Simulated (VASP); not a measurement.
# HfGeTe (P4/nmm) in VASP: further runs

HfGeTe is run at these levels: PBEsol; tasks: single point.

Everything below comes from runs of VASP 6.6.1. Logs are shortened: lines on timing, memory, paths and dates and some standing lists are left out, and cuts for length are marked.

## (1) The cell of the first run

It takes space group P4/nmm (No. 129, tetragonal). The conventional cell has a = 3.723 Å, b = 3.723 Å, c = 9.211 Å, α = 90.00°, β = 90.00°, γ = 90.00°. Hf (site symmetry 4mm) has 4 Ge at 2.82 Å and 4 Te at 2.91 Å within 3.7 Å. Ge (site symmetry -4m2) has 4 Ge at 2.63 Å and 4 Hf at 2.82 Å within 3.5 Å. Within 3.8 Å of Te (site symmetry 4mm) lie 5 Hf at 2.91 to 3.75 Å and 8 Te at 3.64 to 3.72 Å.

## (2) Single point, PBEsol (biaxial strain in the a-b plane: -3.0 %, then relaxed in part)

Input file INCAR:

```
SYSTEM = HfGeTe
ALGO = Normal
EDIFF = 1E-7
ENCUT = 520
GGA = PS
ISIF = 2
ISMEAR = 0
LASPH = .TRUE.
LCHARG = .TRUE.
LELF = .TRUE.
LREAL = .FALSE.
LVHAR = .TRUE.
LWAVE = .FALSE.
NBANDS = 39
NELM = 60
PREC = Accurate
SIGMA = 0.1
```

Input file KPOINTS:

```
k-points
0
G
  10 10 4
  0 0 0
```

Input file POSCAR:

```
HfGeTe
1.0
    3.7228491016      0.0000000000      0.0000000000
    0.0000000000      3.7228491016      0.0000000000
    0.0000000000      0.0000000000      9.2111342348
Hf Ge Te
2 2 2
Direct
    0.0000000000      0.5000000000      0.2295208223
    0.5000000000      0.0000000000      0.7704791777
    0.0000000000      0.0000000000      0.0000000000
    0.5000000000      0.5000000000      0.0000000000
    0.0000000000      0.5000000000      0.6364257419
    0.5000000000      0.0000000000      0.3635742581
```

Potentials or basis: VASP PAW PBE potentials, release 64 (Hf_pv, Ge_d, Te).

Run with:

```bash
> cat potpaw_PBE.64/Hf_pv/POTCAR potpaw_PBE.64/Ge_d/POTCAR potpaw_PBE.64/Te/POTCAR > POTCAR
> mpirun -np 1 vasp_std > vasp.out
```

OUTCAR:

```text
SYSTEM = HfGeTe
   EDIFF = 1E-7
   ENCUT = 520
   GGA = PS
   ISIF = 2
   ISMEAR = 0
   LASPH = .TRUE.
   LREAL = .FALSE.
   NELM = 60
   PREC = Accurate

 ion  position               nearest neighbor table
   1  0.000  0.500  0.230-   3 2.82   4 2.82   3 2.82   4 2.82   6 2.91   6 2.91   6 2.91   6 2.91
                             5 3.75
   2  0.500  0.000  0.770-   3 2.82   4 2.82   4 2.82   3 2.82   5 2.91   5 2.91   5 2.91   5 2.91
                             6 3.75
   3  0.000  0.000  0.000-   4 2.63   4 2.63   4 2.63   4 2.63   2 2.82   2 2.82   1 2.82   1 2.82

   4  0.500  0.500  0.000-   3 2.63   3 2.63   3 2.63   3 2.63   2 2.82   1 2.82   1 2.82   2 2.82

   5  0.000  0.500  0.636-   2 2.91   2 2.91   2 2.91   2 2.91   6 3.64   6 3.64   6 3.64   6 3.64
                             1 3.75
   6  0.500  0.000  0.364-   1 2.91   1 2.91   1 2.91   1 2.91   5 3.64   5 3.64   5 3.64   5 3.64
                             2 3.75

  LATTYP: Found a simple tetragonal cell.
 ALAT       =     3.7228491016
 C/A-ratio  =     2.4742163820

  Lattice vectors:

 A1 = (   3.7228491016,   0.0000000000,   0.0000000000)
 A2 = (   0.0000000000,   3.7228491016,   0.0000000000)
 A3 = (   0.0000000000,   0.0000000000,   9.2111342348)

Analysis of symmetry for initial positions (statically):
=====================================================================
 Subroutine PRICEL returns:
 Original cell was already a primitive cell.

 Routine SETGRP: Setting up the symmetry group for a
 simple tetragonal supercell.

 Subroutine GETGRP returns: Found 16 space group operations
 (whereof  8 operations were pure point group operations)
 out of a pool of 16 trial point group operations.

The static configuration has the point symmetry D_2d.
 The point group associated with its full space group is D_4h.

Analysis of symmetry for dynamics (positions and initial velocities):
=====================================================================
 Subroutine PRICEL returns:
 Original cell was already a primitive cell.

 Routine SETGRP: Setting up the symmetry group for a
 simple tetragonal supercell.

 Subroutine GETGRP returns: Found 16 space group operations
 (whereof  8 operations were pure point group operations)
 out of a pool of 16 trial point group operations.

The dynamic configuration has the point symmetry D_2d.
 The point group associated with its full space group is D_4h.

 Subroutine INISYM returns: Found 16 space group operations
 (whereof  8 operations are pure point group operations),
 and found     1 'primitive' translations

----------------------------------------------------------------------------------------

                                     Primitive cell

  volume of cell :     127.6627

  direct lattice vectors                    reciprocal lattice vectors
     3.722849102  0.000000000  0.000000000     0.268611478  0.000000000  0.000000000
     0.000000000  3.722849102  0.000000000     0.000000000  0.268611478  0.000000000
     0.000000000  0.000000000  9.211134235     0.000000000  0.000000000  0.108564263

  length of vectors
     3.722849102  3.722849102  9.211134235     0.268611478  0.268611478  0.108564263

  position of ions in fractional coordinates (direct lattice)
     0.000000000  0.500000000  0.229520822
     0.500000000  0.000000000  0.770479178
     0.000000000  0.000000000  0.000000000
     0.500000000  0.500000000  0.000000000
     0.000000000  0.500000000  0.636425742
     0.500000000  0.000000000  0.363574258

  ion indices of the primitive-cell ions
   primitive index   ion index
                 1           1
                 2           2
                 3           3
                 4           4
                 5           5
                 6           6

----------------------------------------------------------------------------------------

 KPOINTS: k-points

Automatic generation of k-mesh.
 Grid dimensions read from file:
 generate k-points for:   10   10    4

 Generating k-lattice:

  Cartesian coordinates                     Fractional coordinates (reciprocal lattice)
     0.026861148  0.000000000  0.000000000     0.100000000  0.000000000  0.000000000
     0.000000000  0.026861148  0.000000000     0.000000000  0.100000000  0.000000000
     0.000000000  0.000000000  0.027141066     0.000000000  0.000000000  0.250000000

  Length of vectors
     0.026861148  0.026861148  0.027141066

  Shift w.r.t. Gamma in fractional coordinates (k-lattice)
     0.000000000  0.000000000  0.000000000

 Subroutine IBZKPT returns following result:
 ===========================================

 Found     63 irreducible k-points:

 Following reciprocal coordinates:
            Coordinates               Weight
  0.000000  0.000000  0.000000      1.000000
  0.100000  0.000000  0.000000      4.000000
  0.200000  0.000000  0.000000      4.000000
  0.300000  0.000000  0.000000      4.000000
  0.400000  0.000000  0.000000      4.000000
  0.500000  0.000000  0.000000      2.000000
[... 16 lines left out ...]
  0.100000  0.000000  0.250000      8.000000
  0.200000  0.000000  0.250000      8.000000
 [... further k-points ...]
   k-points           NKPTS =     63   k-points in BZ     NKDIM =     63   number of bands    NBANDS=     39
   number of dos      NEDOS =    301   number of ions     NIONS =      6
   total plane-waves  NPLWV =  54880
   dimension x,y,z NGX =    28 NGY =   28 NGZ =   70
   dimension x,y,z NGXF=    56 NGYF=   56 NGZF=  140
   ions per type =               2   2   2
   NGX,Y,Z   is equivalent  to a cutoff of  12.50, 12.50, 12.63 a.u.
   NGXF,Y,Z  is equivalent  to a cutoff of  25.01, 25.01, 25.27 a.u.
 SYSTEM =  HfGeTe
   PREC   = accura    normal or accurate (medium, high low for compatibility)
   ISTART =      0    job   : 0-new  1-cont  2-samecut
   ICHARG =      2    charge: 1-file 2-atom 10-const
   ISPIN  =      1    spin polarized calculation?
   LNONCOLLINEAR =      F non collinear calculations
   LSORBIT =      F    spin-orbit coupling
   LASPH  =      T    aspherical Exc in radial PAW
   ENCUT  =  520.0 eV  38.22 Ry    6.18 a.u.   6.92  6.92 17.13*2*pi/ulx,y,z
   NELM   =     60;   NELMIN=  2; NELMDL= -5     # of ELM steps
   EDIFF  = 0.1E-06   stopping-criterion for ELM
   LREAL  =      F    real-space projection
   EDIFFG = 0.1E-05   stopping-criterion for IOM
   NSW    =      0    number of steps for IOM
   IBRION =     -1    ionic relax: 0-MD 1-quasi-New 2-CG
   NFREE  =      0    steps in history (QN), initial steepest desc. (CG)
   ISIF   =      2    stress and relaxation
   ISYM   =      2    0-nonsym 1-usesym 2-fastsym
   POTIM  = 0.5000    time-step for ionic-motion
   TEBEG  =    0.0;   TEEND  =   0.0 temperature during run
   PSTRESS=    0.0 pullay stress
   NELECT =      60.0000    total number of electrons
   NUPDOWN=      -1.0000    fix difference up-down
   EMIN   =  10.00;   EMAX   =-10.00  energy-range for DOS
   EFERMI =   0.00;   METHOD = LEGACY
   ISMEAR =     0;   SIGMA  =   0.10  broadening in eV -4-tet -1-fermi 0-gaus
   EFERMI_NEDOS =   21; number of points for ismear=-14 and -15
   IALGO  =     38    algorithm
   IMIX   =      4    mixing-type and parameters
     AMIX     =   0.40;   BMIX     =  1.00
     AMIX_MAG =   1.60;   BMIX_MAG =  1.00
  volume/ion in A,a.u.               =      21.28       143.59
  Fermi-wavevector in a.u.,A,eV,Ry     =   1.272831  2.405301 22.042766  1.620098
  Thomas-Fermi vector in A             =   2.405687
   LORBIT       =      0    0 simple, 1 ext, 2 COOP (PROOUT), +10 PAW based schemes
   GGA     = PS    functional components
   LHFCALC =     F    Hartree Fock is set to
   AEXX    =    0.0000 exact exchange contribution
   IVDW    =     0    specifies the selected vdW correction
   LEPSILON=     F    determine dielectric tensor
   LRPA    =     F    only Hartree local field effects (RPA)
 non-spin polarized calculation
 Gauss-broadening in eV      SIGMA  =   0.10
  energy-cutoff  :      520.00
  volume of cell :      127.66
 maximum number of plane-waves:      3468
 NGX is ok and might be reduce to    28
   NGX = 13   NGY = 13   NGZ = 35

 number of electron      59.9999994 magnetization

 Free energy of the ion-electron system (eV)
  ---------------------------------------------------
  ext. energy  EPLUGINS =         0.00000000
  ---------------------------------------------------
  free energy    TOTEN  =       -42.34798879 eV

  energy without entropy =      -42.34662499  energy(sigma->0) =      -42.34730689

 E-fermi :   7.5498     XC(G=0): -11.2329

 val. band max:        7.4628289698   @ k =   0.2000   0.1000   0.5000
 cond. band min:       7.6428699144   @ k =   0.5000   0.0000   0.0000
 fundamental gap:      0.1800409446
 Fermi energy:         7.5497635596

 k-point     1 :       0.0000    0.0000    0.0000
  band No.  band energies     occupation
      1     -23.6753      2.00000
      2     -23.6665      2.00000
      3     -23.6032      2.00000
      4     -23.6032      2.00000
      5     -23.6028      2.00000
      6     -23.6028      2.00000
[... 31 lines left out ...]
     38      11.0816      0.00000
     39      12.0918      0.00000

 k-point     2 :       0.1000    0.0000    0.0000
  band No.  band energies     occupation
      1     -23.6740      2.00000
      2     -23.6657      2.00000
      3     -23.6128      2.00000
      4     -23.6124      2.00000
      5     -23.6022      2.00000
      6     -23.6019      2.00000
[... 31 lines left out ...]
     38      11.5473      0.00000
     39      11.7433      0.00000

 k-point     3 :       0.2000    0.0000    0.0000
  band No.  band energies     occupation
      1     -23.6705      2.00000
      2     -23.6636      2.00000
      3     -23.6379      2.00000
      4     -23.6372      2.00000
      5     -23.5997      2.00000
      6     -23.5993      2.00000
[... 832 lines left out ...]
 k-point    23 :       0.1000    0.0000    0.2500
  band No.  band energies     occupation
      1     -23.6734      2.00000
      2     -23.6663      2.00000
      3     -23.6129      2.00000
      4     -23.6123      2.00000
      5     -23.6023      2.00000
      6     -23.6018      2.00000
[... 31 lines left out ...]
     38      11.6042      0.00000
     39      11.9513      0.00000

 k-point    24 :       0.2000    0.0000    0.2500
  band No.  band energies     occupation
      1     -23.6700      2.00000
      2     -23.6642      2.00000
      3     -23.6379      2.00000
      4     -23.6371      2.00000
      5     -23.5997      2.00000
      6     -23.5993      2.00000
[... 31 lines left out ...]
     38      10.9143      0.00000
     39      11.9265      0.00000

 [... further k-points ...]
[... 5 lines left out ...]
  --------------------------------------------------------------------------------------
  -------------------------------------------------------------------------------------
  Total        0.6243127      0.6243127     -0.1816040      0.0000000      0.0000000      0.0000000
  in kB        7.8351757      7.8351757     -2.2791449      0.0000000      0.0000000      0.0000000
  external PRESSURE =       4.4637355 kB  Pullay stress =       0.0000000 kB

 VOLUME and BASIS-vectors are now :
 -----------------------------------------------------------------------------
  energy-cutoff  :      520.00
  volume of cell :      127.66
      direct lattice vectors                 reciprocal lattice vectors
     3.722849102  0.000000000  0.000000000     0.268611478  0.000000000  0.000000000
     0.000000000  3.722849102  0.000000000     0.000000000  0.268611478  0.000000000
     0.000000000  0.000000000  9.211134235     0.000000000  0.000000000  0.108564263

 POSITION                                       TOTAL-FORCE (eV/Angst)
 -----------------------------------------------------------------------------------
      0.00000      1.86142      2.11415        -0.000000     -0.000000     -0.016309
      1.86142      0.00000      7.09699        -0.000000     -0.000000      0.016309
      0.00000      0.00000      0.00000        -0.000000      0.000000     -0.000000
      1.86142      1.86142      0.00000         0.000000     -0.000000     -0.000000
      0.00000      1.86142      5.86220        -0.000000     -0.000000      0.007310
      1.86142      0.00000      3.34893         0.000000     -0.000000     -0.007310
 -----------------------------------------------------------------------------------
    total drift:                                0.000000      0.000000     -0.000000

  FREE ENERGIE OF THE ION-ELECTRON SYSTEM (eV)
  ---------------------------------------------------
  free  energy   TOTEN  =       -42.3479887931 eV

  energy  without entropy=      -42.3466249856  energy(sigma->0) =      -42.34730689
```

It took 6 min on 1 thread of Oxide Virtual Turin-like, shared host; peak memory 0.38 GiB.

What came out:

| Item | Value |
| --- | --- |
| Free energy | -42.3480 eV |
| Pressure | 0.4 GPa |
| Largest force | 0.016 eV/Å |
| Band gap on the k mesh | zero (band 30 reaches 7.73 eV, above the bottom of band 31 at 7.31 eV) |

Forces on the atoms (eV/Å):
```
Hf   0.000  0.000 -0.016
Hf   0.000  0.000  0.016
Ge   0.000  0.000  0.000
Ge   0.000  0.000  0.000
Te   0.000  0.000  0.007
Te   0.000  0.000 -0.007
```

Stress tensor (GPa, compression positive):
```
 0.78  0.00  0.00
 0.00  0.78  0.00
 0.00  0.00 -0.23
```

Caveat: the cell differs from its parent crystal (biaxial strain in the a-b plane: -3.0 %, then relaxed in part); the PAW data sets were made with another functional, which shifts forces and pressure a little; spin-orbit coupling is left out, which moves the levels of the heavy elements.

## (3) Single point, PBEsol (biaxial strain in the a-b plane: -4.5 %)

Input file INCAR:

```
ALGO = Normal
EDIFF = 1E-7
ENCUT = 520
GGA = PS
ISIF = 2
ISMEAR = 0
LASPH = T
LCHARG = F
LREAL = F
LWAVE = F
NBANDS = 39
NELM = 80
PREC = Accurate
SIGMA = 0.1
```

Input file KPOINTS:

```
k-points
0
Gamma
  10 10 4
```

Changes to POSCAR since step 2:

```diff
@@ -2,5 +2,5 @@
 1.0
-    3.7228491016      0.0000000000      0.0000000000
-    0.0000000000      3.7228491016      0.0000000000
-    0.0000000000      0.0000000000      9.2111342348
+    3.6652792701      0.0000000000      0.0000000000
+    0.0000000000      3.6652792701      0.0000000000
+    0.0000000000      0.0000000000      8.6719490858
 Hf Ge Te
```

Potentials or basis: VASP PAW PBE potentials, release 64 (Hf_pv, Ge_d, Te).

Run with:

```bash
> cat potpaw_PBE.64/Hf_pv/POTCAR potpaw_PBE.64/Ge_d/POTCAR potpaw_PBE.64/Te/POTCAR > POTCAR
> mpirun -np 1 vasp_std > vasp.out
```

Wall time 6.4 min (1 thread of Oxide Virtual Turin-like, shared host); peak memory 0.36 GiB.

It converged, with:

```
Free energy            : -41.9350 eV
Pressure               : 11.7 GPa
Largest force          : 1.252 eV/Å
Band gap on the k mesh : zero (band 30 reaches 8.70 eV, above the bottom of band 31 at 8.37 eV)
```

Forces on the atoms (eV/Å):
```
Hf   0.000  0.000  1.252
Hf   0.000  0.000 -1.252
Ge   0.000  0.000  0.000
Ge   0.000  0.000  0.000
Te   0.000  0.000 -0.519
Te   0.000  0.000  0.519
```

Stress tensor (GPa, compression positive):
```
10.74  0.00  0.00
 0.00 10.74  0.00
 0.00  0.00 13.57
```

Levels at points of the mesh, in eV from the Fermi level:
```
           k point  band 26  band 27  band 28  band 29  band 30  band 31  band 32  band 33  band 34  band 35
(0.00, 0.00, 0.00)    -2.27    -2.27    -1.17    -1.17    -0.63     0.53     0.67     1.84     1.95     2.27
(0.50, 0.00, 0.00)    -2.58    -2.15    -2.15    -0.60    -0.60     0.22     0.22     2.93     2.93     3.18
(0.50, 0.50, 0.00)    -4.11    -3.61    -3.61    -2.25    -2.25     2.55     2.55     3.29     3.29     3.58
(0.00, 0.00, 0.50)    -2.51    -2.34    -2.17    -0.92    -0.92     0.62     0.81     1.86     1.92     1.93
(0.50, 0.00, 0.50)    -2.62    -1.12    -1.12    -0.41    -0.41     0.46     0.46     2.49     2.49     3.00
(0.50, 0.50, 0.50)    -4.10    -2.93    -2.93    -2.24    -2.24     0.85     0.85     3.23     3.23     3.58
```

Caveat: the cell differs from its parent crystal (biaxial strain in the a-b plane: -4.5 %); the PAW data sets were made with another functional, which shifts forces and pressure a little; spin-orbit coupling is left out, which moves the levels of the heavy elements.

## (4) Single point, PBEsol (biaxial strain in the a-b plane: -3.0 %)

Input file INCAR:

```
SYSTEM = HfGeTe
ALGO = Normal
EDIFF = 1E-6
ENCUT = 520
GGA = PS
ISIF = 2
ISMEAR = 0
LASPH = .TRUE.
LCHARG = .FALSE.
LREAL = .FALSE.
LWAVE = .FALSE.
NBANDS = 39
NELM = 100
PREC = Accurate
SIGMA = 0.1
```

Input file KPOINTS:

```
k-points
0
G
  10 10 4
  0 0 0
```

Input file POSCAR:

```
HfGeTe
1.0
    3.7228491016      0.0000000000      0.0000000000
    0.0000000000      3.7228491016      0.0000000000
    0.0000000000      0.0000000000      8.5959534269
Hf Ge Te
2 2 2
Direct
    0.0000000000      0.5000000000      0.2442828779
    0.5000000000      0.0000000000      0.7557171221
    0.0000000000      0.0000000000      0.0000000000
    0.5000000000      0.5000000000      0.0000000000
    0.0000000000      0.5000000000      0.6219038212
    0.5000000000      0.0000000000      0.3780961788
```

Run with:

```bash
> cat potpaw_PBE.64/Hf_pv/POTCAR potpaw_PBE.64/Ge_d/POTCAR potpaw_PBE.64/Te/POTCAR > POTCAR
> mpirun -np 1 vasp_std > vasp.out
```

It took 6 min on 1 thread of Oxide Virtual Turin-like, shared host; peak memory 0.36 GiB.

The run converged. Its results:

```yaml
Free_energy: -42.2719 eV
Pressure: 5.2 GPa
Largest_force: 0.086 eV/Å
Band_gap_on_the_k_mesh: zero (band 30 reaches 8.95 eV, above the bottom of band 31 at 8.26 eV)
```

Forces on the atoms (eV/Å):
```
Hf   0.000  0.000 -0.086
Hf   0.000  0.000  0.086
Ge   0.000  0.000  0.000
Ge   0.000  0.000  0.000
Te   0.000  0.000 -0.058
Te   0.000  0.000  0.058
```

Stress tensor (GPa, compression positive):
```
6.52 0.00 0.00
0.00 6.52 0.00
0.00 0.00 2.63
```

Levels at points of the mesh, in eV from the Fermi level:
```csv
k point,band 27,band 28,band 29,band 30,band 31,band 32,band 33,band 34
"(0.00, 0.00, 0.00)",-2.25,-1.06,-1.06,-0.35,-0.18,-0.04,1.64,1.74
"(0.50, 0.00, 0.00)",-2.11,-2.11,-0.55,-0.55,0.60,0.60,2.23,2.23
"(0.50, 0.50, 0.00)",-3.82,-3.82,-2.21,-2.21,2.61,2.61,3.14,3.14
"(0.00, 0.00, 0.50)",-2.39,-2.15,-0.88,-0.88,0.13,0.35,1.68,1.70
"(0.50, 0.00, 0.50)",-1.35,-1.35,-0.27,-0.27,0.91,0.91,2.01,2.01
"(0.50, 0.50, 0.50)",-3.24,-3.24,-2.21,-2.21,0.92,0.92,2.91,2.91
```

Caveat: the cell differs from its parent crystal (biaxial strain in the a-b plane: -3.0 %); the PAW data sets were made with another functional, which shifts forces and pressure a little; spin-orbit coupling is left out, which moves the levels of the heavy elements.

(Part 1 of 3 ends here.)
